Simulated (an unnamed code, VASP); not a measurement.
**Na2S in two plane-wave programs**

One calculation is typed for both programs; each brings its own data sets and cutoff. How far apart do they land? The structure shown is frame 120 of VASP's trajectory.

Calculated with the unnamed code; plane waves, with VASP 6.6.1 beside it; single point at PBE.

**1. Starting point**

The cell holds 36 atoms: 12 S and 24 Na. Its edges and angles: a = 9.499 Å, b = 9.499 Å, c = 14.249 Å, α = 60.0°, β = 60.0°, γ = 60.0°. It derives from Na2S.

**2. VASP: dynamics, PBE**

This run makes the geometry at which the two programs are then compared.

Lines of VASP's logs that name or quote its potential files are left out.

Input file INCAR:

```
SYSTEM = Na2S
PREC = Normal
ENCUT = 220
EDIFF = 1E-04
NELM = 120
ISMEAR = -1
SIGMA = 0.0259
LREAL = Auto
ALGO = VeryFast
GGA = PE
LWAVE = .FALSE.
LCHARG = .FALSE.
NCORE = 4
IBRION = 0
NSW = 120
POTIM = 2
TEBEG = 300
TEEND = 300
ISYM = 0
ISIF = 2
NELMIN = 4
MAXMIX = 40
NBLOCK = 1
RANDOM_SEED = 851382 0 0
NWRITE = 1
MDALGO = 2
SMASS = 1
```

Input file POSCAR:

```
Na2S
   1.00000000000000
     0.0000000000000000    6.7171275137000004    6.7171275137000004
     6.7171275137000004    0.0000000000000000    6.7171275137000004
    10.0756912706000001   10.0756912706000001    0.0000000000000000
  S               Na
    12    24
Direct
     0.8828106894374292    0.9653376905137320    0.0940357817003198
     0.8947115456641324    0.9885326787487436    0.3978453900830208
     0.8637936932213645    0.9916952673649772    0.7399194416368051
     0.8791549331355263    0.4300784127711144    0.1029477986867147
     0.3611308303840925    0.0058958095200992    0.3874439793135108
     0.8579128150428119    0.4721691477658772    0.7413185165692573
     0.3764180181212832    0.9934743271944853    0.0651909366724664
     0.8848122094799313    0.4533965840142085    0.4033540990500045
     0.3636092535305512    0.9610344464781482    0.7434397263307193
     0.3739206321533721    0.4578875565619931    0.0892561009742414
     0.3905048183210589    0.4765633755073043    0.4076460337815279
     0.3787357970720449    0.4874365003827013    0.7311148774867642
     0.5448648582802631    0.1061667085816702    0.0957960269684730
     0.3053882564086444    0.3022611369716158    0.6459270161688606
     0.7822349102554016    0.3320093662524328    0.9808944708328674
     0.0300846386317412    0.0721453975478198    0.1427167959197600
     0.5057161613956612    0.6478417029562128    0.4892113330621938
     0.0328007139330889    0.0742162941975900    0.5031441012943313
     0.7164780985339884    0.3436043248117182    0.3775454051612974
     0.2292115208817652    0.3774873328569637    0.3277623805298767
     0.5674802940672627    0.6692882255241863    0.0961834281586564
     0.6184830980868475    0.1403098976885531    0.3384195206510143
     0.9866263568052173    0.6201894546241928    0.8026434926543545
     0.8855736938085569    0.6672040812248063    0.1398060389158455
     0.2631063372215460    0.8510533242469374    0.6420762338376047
     0.1080823395143677    0.2439180304059885    0.2428697815812109
     0.7582010554302333    0.3333568128295349    0.6469035830417119
     0.2674820054521398    0.8199047456327359    0.3378948483392094
     0.2225882347865534    0.3610081867024171    0.9752806929084997
     0.7202164943974642    0.8888317976957095    0.6333286672483344
     0.5010367958784276    0.5853018228331516    0.8254650528846103
     0.8569500415724346    0.8173402427443668    0.3250883880921716
     0.5211934530472619    0.0874859123807152    0.8303046634590823
     0.9875668190447565    0.0440578875369256    0.8476891713458192
     0.0295673786022551    0.6015551785533250    0.5071059182704446
     0.2459745226060809    0.8496879433459466    0.9857412901618028

 -0.16179279E-02 -0.40531844E-02  0.52089841E-02
 -0.36015726E-02  0.17580446E-02  0.11197724E-02
 -0.47553617E-02  0.80760470E-03 -0.24409851E-02
  0.41271977E-02 -0.10960774E-02 -0.45391997E-03
 -0.15705840E-02 -0.70554721E-02  0.12116329E-02
  0.21472475E-02  0.67768217E-03  0.27098101E-02
  0.34832759E-02 -0.11479162E-02  0.10317587E-02
  0.38091741E-02 -0.14376949E-02  0.22196114E-02
 -0.11696858E-04  0.37699048E-02 -0.62615392E-02
 -0.45952324E-02  0.45258498E-03  0.40955789E-02
 -0.55861282E-02 -0.83491844E-03  0.29943665E-02
  0.36791920E-02  0.29624497E-02  0.27739890E-02
  0.80604805E-04  0.44638139E-02 -0.54344056E-02
  0.36188509E-03  0.31059250E-03  0.51027833E-02
 -0.79885166E-02 -0.19996017E-02  0.23120470E-02
  0.53181664E-02 -0.10079319E-02 -0.29449591E-02
  0.13391115E-03 -0.17509195E-02 -0.16094860E-02
  0.81123322E-02  0.25384054E-03 -0.50654098E-02
 -0.27451179E-02  0.29988285E-02  0.41333651E-02
 -0.29415991E-02  0.17659042E-02  0.21417579E-03
 -0.28424315E-03  0.47032906E-02 -0.46944645E-02
  0.35082591E-02 -0.18923764E-02 -0.50361019E-02
  0.10528358E-02  0.31807343E-02  0.57876702E-03
  0.18264522E-02  0.24050602E-02  0.71484378E-02
  0.48609531E-02  0.81946573E-02  0.36370843E-02
 -0.34176195E-02 -0.38738674E-02 -0.14401796E-03
  0.11516442E-02  0.16482576E-02  0.14438203E-02
 -0.25578576E-02  0.37273030E-02 -0.59335461E-03
 -0.78304889E-03 -0.45054624E-02  0.20328329E-02
  0.24072137E-02 -0.29210486E-02  0.19421839E-02
  0.84781017E-03 -0.92748518E-02  0.14411092E-03
 -0.15617279E-02 -0.24133764E-02 -0.78828722E-02
 -0.58220794E-03  0.60732083E-03 -0.39951010E-02
 -0.34023906E-02 -0.46419732E-02 -0.17410727E-02
  0.15202619E-02  0.35639276E-02 -0.47782153E-02
  0.13479335E-02  0.37065412E-02 -0.45886648E-02

           1
   2.00000000000000
  0.10000000E+01  0.00000000E+00  0.00000000E+00  0.00000000E+00
  0.88322362E+00  0.96647571E+00  0.92955945E-01
  0.89567615E+00  0.98790148E+00  0.39755129E+00
  0.86425847E+00  0.99050369E+00  0.73976990E+00
  0.87830975E+00  0.43078844E+00  0.10329368E+00
  0.36049466E+00  0.68927418E-02  0.38646760E+00
  0.85809745E+00  0.47279134E+00  0.74132994E+00
  0.37588216E+00  0.99431739E+00  0.65320317E-01
  0.88436153E+00  0.45450814E+00  0.40336917E+00
  0.36324006E+00  0.95953929E+00  0.74443417E+00
  0.37528184E+00  0.45774579E+00  0.88438467E-01
  0.39165793E+00  0.47630183E+00  0.40671157E+00
  0.37904207E+00  0.48795618E+00  0.73149874E+00
  0.54470836E+00  0.10470513E+00  0.96786413E-01
  0.30614029E+00  0.30302844E+00  0.64548731E+00
  0.78347070E+00  0.33146198E+00  0.97967369E+00
  0.28704427E-01  0.72648758E-01  0.14343686E+00
  0.50519595E+00  0.64788269E+00  0.48921059E+00
  0.30876692E-01  0.74632109E-01  0.50447717E+00
  0.71794857E+00  0.34336455E+00  0.37716035E+00
  0.22994423E+00  0.37681840E+00  0.32762444E+00
  0.56752392E+00  0.66784684E+00  0.97087933E-01
  0.61692935E+00  0.14036417E+00  0.33907972E+00
  0.98702931E+00  0.61995883E+00  0.80300623E+00
  0.88672404E+00  0.66818215E+00  0.13951654E+00
  0.26414410E+00  0.85109849E+00  0.64301101E+00
  0.10799298E+00  0.24396451E+00  0.24216040E+00
  0.75848993E+00  0.33349783E+00  0.64703817E+00
  0.26832936E+00  0.81888072E+00  0.33806980E+00
  0.22233670E+00  0.36186499E+00  0.97455406E+00
  0.71971240E+00  0.88991417E+00  0.63308491E+00
  0.49955126E+00  0.58683027E+00  0.82461438E+00
  0.85564971E+00  0.81629348E+00  0.32547623E+00
  0.52077578E+00  0.86714060E-01  0.83070366E+00
  0.98712308E+00  0.43983229E-01  0.84706358E+00
  0.29160278E-01  0.60053958E+00  0.50808475E+00
  0.24564253E+00  0.84865368E+00  0.98669836E+00
  0.42386920E-03  0.11056533E-02 -0.10625418E-02
  0.91804681E-03 -0.61328793E-03 -0.30250708E-03
  0.43102518E-03 -0.11402158E-02 -0.12855996E-03
 -0.85486973E-03  0.73783420E-03  0.35378705E-03
 -0.66285081E-03  0.10193783E-02 -0.97562930E-03
  0.16283689E-03  0.61334392E-03  0.14135097E-04
 -0.49360961E-03  0.83165265E-03  0.12662001E-03
 -0.45619773E-03  0.10689251E-02  0.11731021E-04
 -0.37398234E-03 -0.14797132E-02  0.97302732E-03
  0.13507936E-02 -0.14860320E-03 -0.79133815E-03
  0.11882595E-02 -0.26766205E-03 -0.94080758E-03
  0.31862686E-03  0.53124860E-03  0.38541278E-03
 -0.15144264E-03 -0.14699020E-02  0.96021414E-03
  0.77244289E-03  0.74560025E-03 -0.43848225E-03
  0.12621958E-02 -0.56503758E-03 -0.12360163E-02
 -0.13880182E-02  0.45817373E-03  0.71542148E-03
 -0.53933412E-03  0.75246923E-04  0.98548838E-05
 -0.18619075E-02  0.38781781E-03  0.13186174E-02
  0.14668660E-02 -0.23343381E-03 -0.36494453E-03
  0.68203872E-03 -0.67254478E-03 -0.12690923E-03
  0.60358272E-04 -0.13879872E-02  0.88360360E-03
 -0.14499723E-02 -0.10409814E-04  0.66684279E-03
  0.40031450E-03 -0.24084127E-03  0.36850419E-03
  0.11196299E-02  0.10094105E-02 -0.30710017E-03
  0.10421060E-02  0.17982153E-04  0.91325501E-03
 -0.10961980E-03  0.34944726E-04 -0.69538443E-03
  0.29662195E-03  0.10154081E-03  0.12854320E-03
  0.82528839E-03 -0.10580547E-02  0.20981500E-03
 -0.28271133E-03  0.84588587E-03 -0.71681899E-03
 -0.48381645E-03  0.10975882E-02 -0.26784230E-03
 -0.14790814E-02  0.15163907E-02 -0.85516468E-03
 -0.12922144E-02 -0.95531492E-03  0.40664477E-03
 -0.39872421E-03 -0.77365995E-03  0.39359818E-03
 -0.45511422E-03 -0.98353347E-04 -0.61013941E-03
 -0.40307067E-03 -0.97761261E-03  0.95276841E-03
 -0.35537365E-03 -0.99761624E-03  0.95026148E-03
  0.00000000E+00  0.00000000E+00  0.00000000E+00
  0.00000000E+00  0.00000000E+00  0.00000000E+00
  0.00000000E+00  0.00000000E+00  0.00000000E+00
  0.00000000E+00  0.00000000E+00  0.00000000E+00
  0.00000000E+00  0.00000000E+00  0.00000000E+00
  0.00000000E+00  0.00000000E+00  0.00000000E+00
  0.00000000E+00  0.00000000E+00  0.00000000E+00
  0.00000000E+00  0.00000000E+00  0.00000000E+00
  0.00000000E+00  0.00000000E+00  0.00000000E+00
  0.00000000E+00  0.00000000E+00  0.00000000E+00
  0.00000000E+00  0.00000000E+00  0.00000000E+00
  0.00000000E+00  0.00000000E+00  0.00000000E+00
  0.00000000E+00  0.00000000E+00  0.00000000E+00
  0.00000000E+00  0.00000000E+00  0.00000000E+00
  0.00000000E+00  0.00000000E+00  0.00000000E+00
  0.00000000E+00  0.00000000E+00  0.00000000E+00
  0.00000000E+00  0.00000000E+00  0.00000000E+00
  0.00000000E+00  0.00000000E+00  0.00000000E+00
  0.00000000E+00  0.00000000E+00  0.00000000E+00
  0.00000000E+00  0.00000000E+00  0.00000000E+00
  0.00000000E+00  0.00000000E+00  0.00000000E+00
  0.00000000E+00  0.00000000E+00  0.00000000E+00
  0.00000000E+00  0.00000000E+00  0.00000000E+00
  0.00000000E+00  0.00000000E+00  0.00000000E+00
  0.00000000E+00  0.00000000E+00  0.00000000E+00
  0.00000000E+00  0.00000000E+00  0.00000000E+00
  0.00000000E+00  0.00000000E+00  0.00000000E+00
  0.00000000E+00  0.00000000E+00  0.00000000E+00
  0.00000000E+00  0.00000000E+00  0.00000000E+00
  0.00000000E+00  0.00000000E+00  0.00000000E+00
  0.00000000E+00  0.00000000E+00  0.00000000E+00
  0.00000000E+00  0.00000000E+00  0.00000000E+00
  0.00000000E+00  0.00000000E+00  0.00000000E+00
  0.00000000E+00  0.00000000E+00  0.00000000E+00
  0.00000000E+00  0.00000000E+00  0.00000000E+00
  0.00000000E+00  0.00000000E+00  0.00000000E+00
```

Input file KPOINTS:

```
Automatic mesh
0
Gamma
1 1 1
0 0 0
```

The projector-augmented-wave data sets are S and Na (PBE family, release 64).

Command:

```
> mpirun -np 4 vasp_gam
```

Numbers of over 12 decimals in the logs are rounded to 6 here.

Log:

```text
[banner, memory and clock lines left out]
running    4 mpi-ranks, on    1 nodes
[...]
LDA part: xc-table for (Slater+PW92), standard interpolation
 POSCAR, INCAR and KPOINTS ok, starting setup
[...]
prediction of wavefunctions initialized - no I/O
 entering main loop
       N       E                     dE             d eps       ncg     rms          rms(c)
RMM:   1     0.759533837645E+03    0.75953E+03   -0.15560E+04    67   0.481E+02
RMM:   2     0.227674194066E+03   -0.53186E+03   -0.54305E+03    67   0.140E+02
RMM:   3     0.522452588857E+02   -0.17543E+03   -0.20669E+03    67   0.100E+02
RMM:   4    -0.457494828323E+02   -0.97995E+02   -0.83510E+02    67   0.783E+01
[...]
RMM:  25    -0.114515427260E+03    0.20154E-02   -0.30529E-03   163   0.105E-01    0.451E-01
RMM:  26    -0.114514895232E+03    0.53203E-03   -0.38312E-03   167   0.115E-01    0.942E-02
RMM:  27    -0.114514910809E+03   -0.15577E-04   -0.89841E-05    86   0.315E-02
[...]
110 T=   238. E= -.10998190E+03 F= -.11629572E+03 E0= -.11629572E+03  EK= 0.10775E+01 SP= 0.52E+01 SK= 0.39E-03
    111 T=   234. E= -.10998186E+03 F= -.11627869E+03 E0= -.11627869E+03  EK= 0.10595E+01 SP= 0.52E+01 SK= 0.13E-03
    112 T=   229. E= -.10998181E+03 F= -.11625764E+03 E0= -.11625764E+03  EK= 0.10381E+01 SP= 0.52E+01 SK= 0.55E-05
    113 T=   224. E= -.10998177E+03 F= -.11623287E+03 E0= -.11623287E+03  EK= 0.10135E+01 SP= 0.52E+01 SK= 0.53E-04
    114 T=   218. E= -.10998176E+03 F= -.11620481E+03 E0= -.11620481E+03  EK= 0.98622E+00 SP= 0.52E+01 SK= 0.31E-03
    115 T=   211. E= -.10998171E+03 F= -.11617393E+03 E0= -.11617393E+03  EK= 0.95672E+00 SP= 0.52E+01 SK= 0.84E-03
    116 T=   205. E= -.10998165E+03 F= -.11614083E+03 E0= -.11614083E+03  EK= 0.92562E+00 SP= 0.52E+01 SK= 0.17E-02
    117 T=   198. E= -.10998161E+03 F= -.11610630E+03 E0= -.11610630E+03  EK= 0.89366E+00 SP= 0.52E+01 SK= 0.29E-02
    118 T=   190. E= -.10998157E+03 F= -.11607123E+03 E0= -.11607123E+03  EK= 0.86178E+00 SP= 0.52E+01 SK= 0.46E-02
    119 T=   184. E= -.10998145E+03 F= -.11603662E+03 E0= -.11603662E+03  EK= 0.83103E+00 SP= 0.52E+01 SK= 0.69E-02
    120 T=   177. E= -.10998137E+03 F= -.11600359E+03 E0= -.11600359E+03  EK= 0.80243E+00 SP= 0.52E+01 SK= 0.98E-02
[...]
prediction of wavefunctions
 wavefunctions rotated
```

Parts of OUTCAR (step 2):

```text
  Total      -11.3001705    -10.6062163    -10.3852141     -0.7936943      1.6167223      2.0893529
  in kB      -19.9123971    -18.6895579    -18.3001227     -1.3985944      2.8488789      3.6817166
  external PRESSURE =     -18.9673592 kB  Pullay stress =       0.0000000 kB

 POSITION                                       TOTAL-FORCE (eV/Angst)
 -----------------------------------------------------------------------------------
      7.29251      6.72678     12.65351        -0.059533      0.073693     -0.067230
     10.69041     10.06369     12.53209        -0.211477     -0.380091     -0.151751
     13.81049     13.34905     12.68196         0.141896     -0.194786      0.151943
      3.69645      6.74670      9.15516         0.147235      0.175121     -0.412493
     10.56389      6.39433      9.03373        -0.063781      0.021456      0.449939
     10.72930     13.39014      9.14384         0.078850     -0.025121     -0.364415
      7.35570      3.26028      9.05686         0.278030     -0.087138      0.012788
      7.13285      9.83595      9.06387         0.105696      0.007337      0.187659
     13.91793     10.00234      9.29733         0.587760      0.681554     -0.788031
      3.81338      3.14996      5.59735        -0.075909      0.131321      0.013117
      7.30193      6.65908      5.67172         0.015920     -0.097713      0.075644
     10.61909      9.85281      5.92361         0.178229      0.224230     -0.179739
      1.61269      5.10915      4.14525         0.091539     -0.312813     -0.136773
      9.19967      8.45533      3.95126        -0.118372      0.019932      0.103725
[...]
-----------------------------------------------------------------------------------
    total drift:                                0.007155      0.006470     -0.005737

  FREE ENERGIE OF THE ION-ELECTRON SYSTEM (eV)
  ---------------------------------------------------
  free  energy   TOTEN  =      -116.0035871946 eV

  energy  without entropy=     -116.0035871946  energy(sigma->0) =     -116.00358719

[... 3 further parts left out ...]
[key lines of the parts left out:]
E-fermi :   1.0075
```

The data set Na keeps the semicore shell frozen, which is cheaper and a little less accurate.

(Part 1 of 2 ends here.)

[Lines on the potential files, build, host, timing and source positions are cut from VASP's logs without a mark.]

[Logs are printed without paths, hosts, clocks, repeated set-up lines and the standing remarks that a program may print on its own settings, such as how far it seeks lower states.]

[Hosts, paths, dates, database ids (printed as entryN), source tags and the programs' standing remarks are cut or masked in the printed files.]
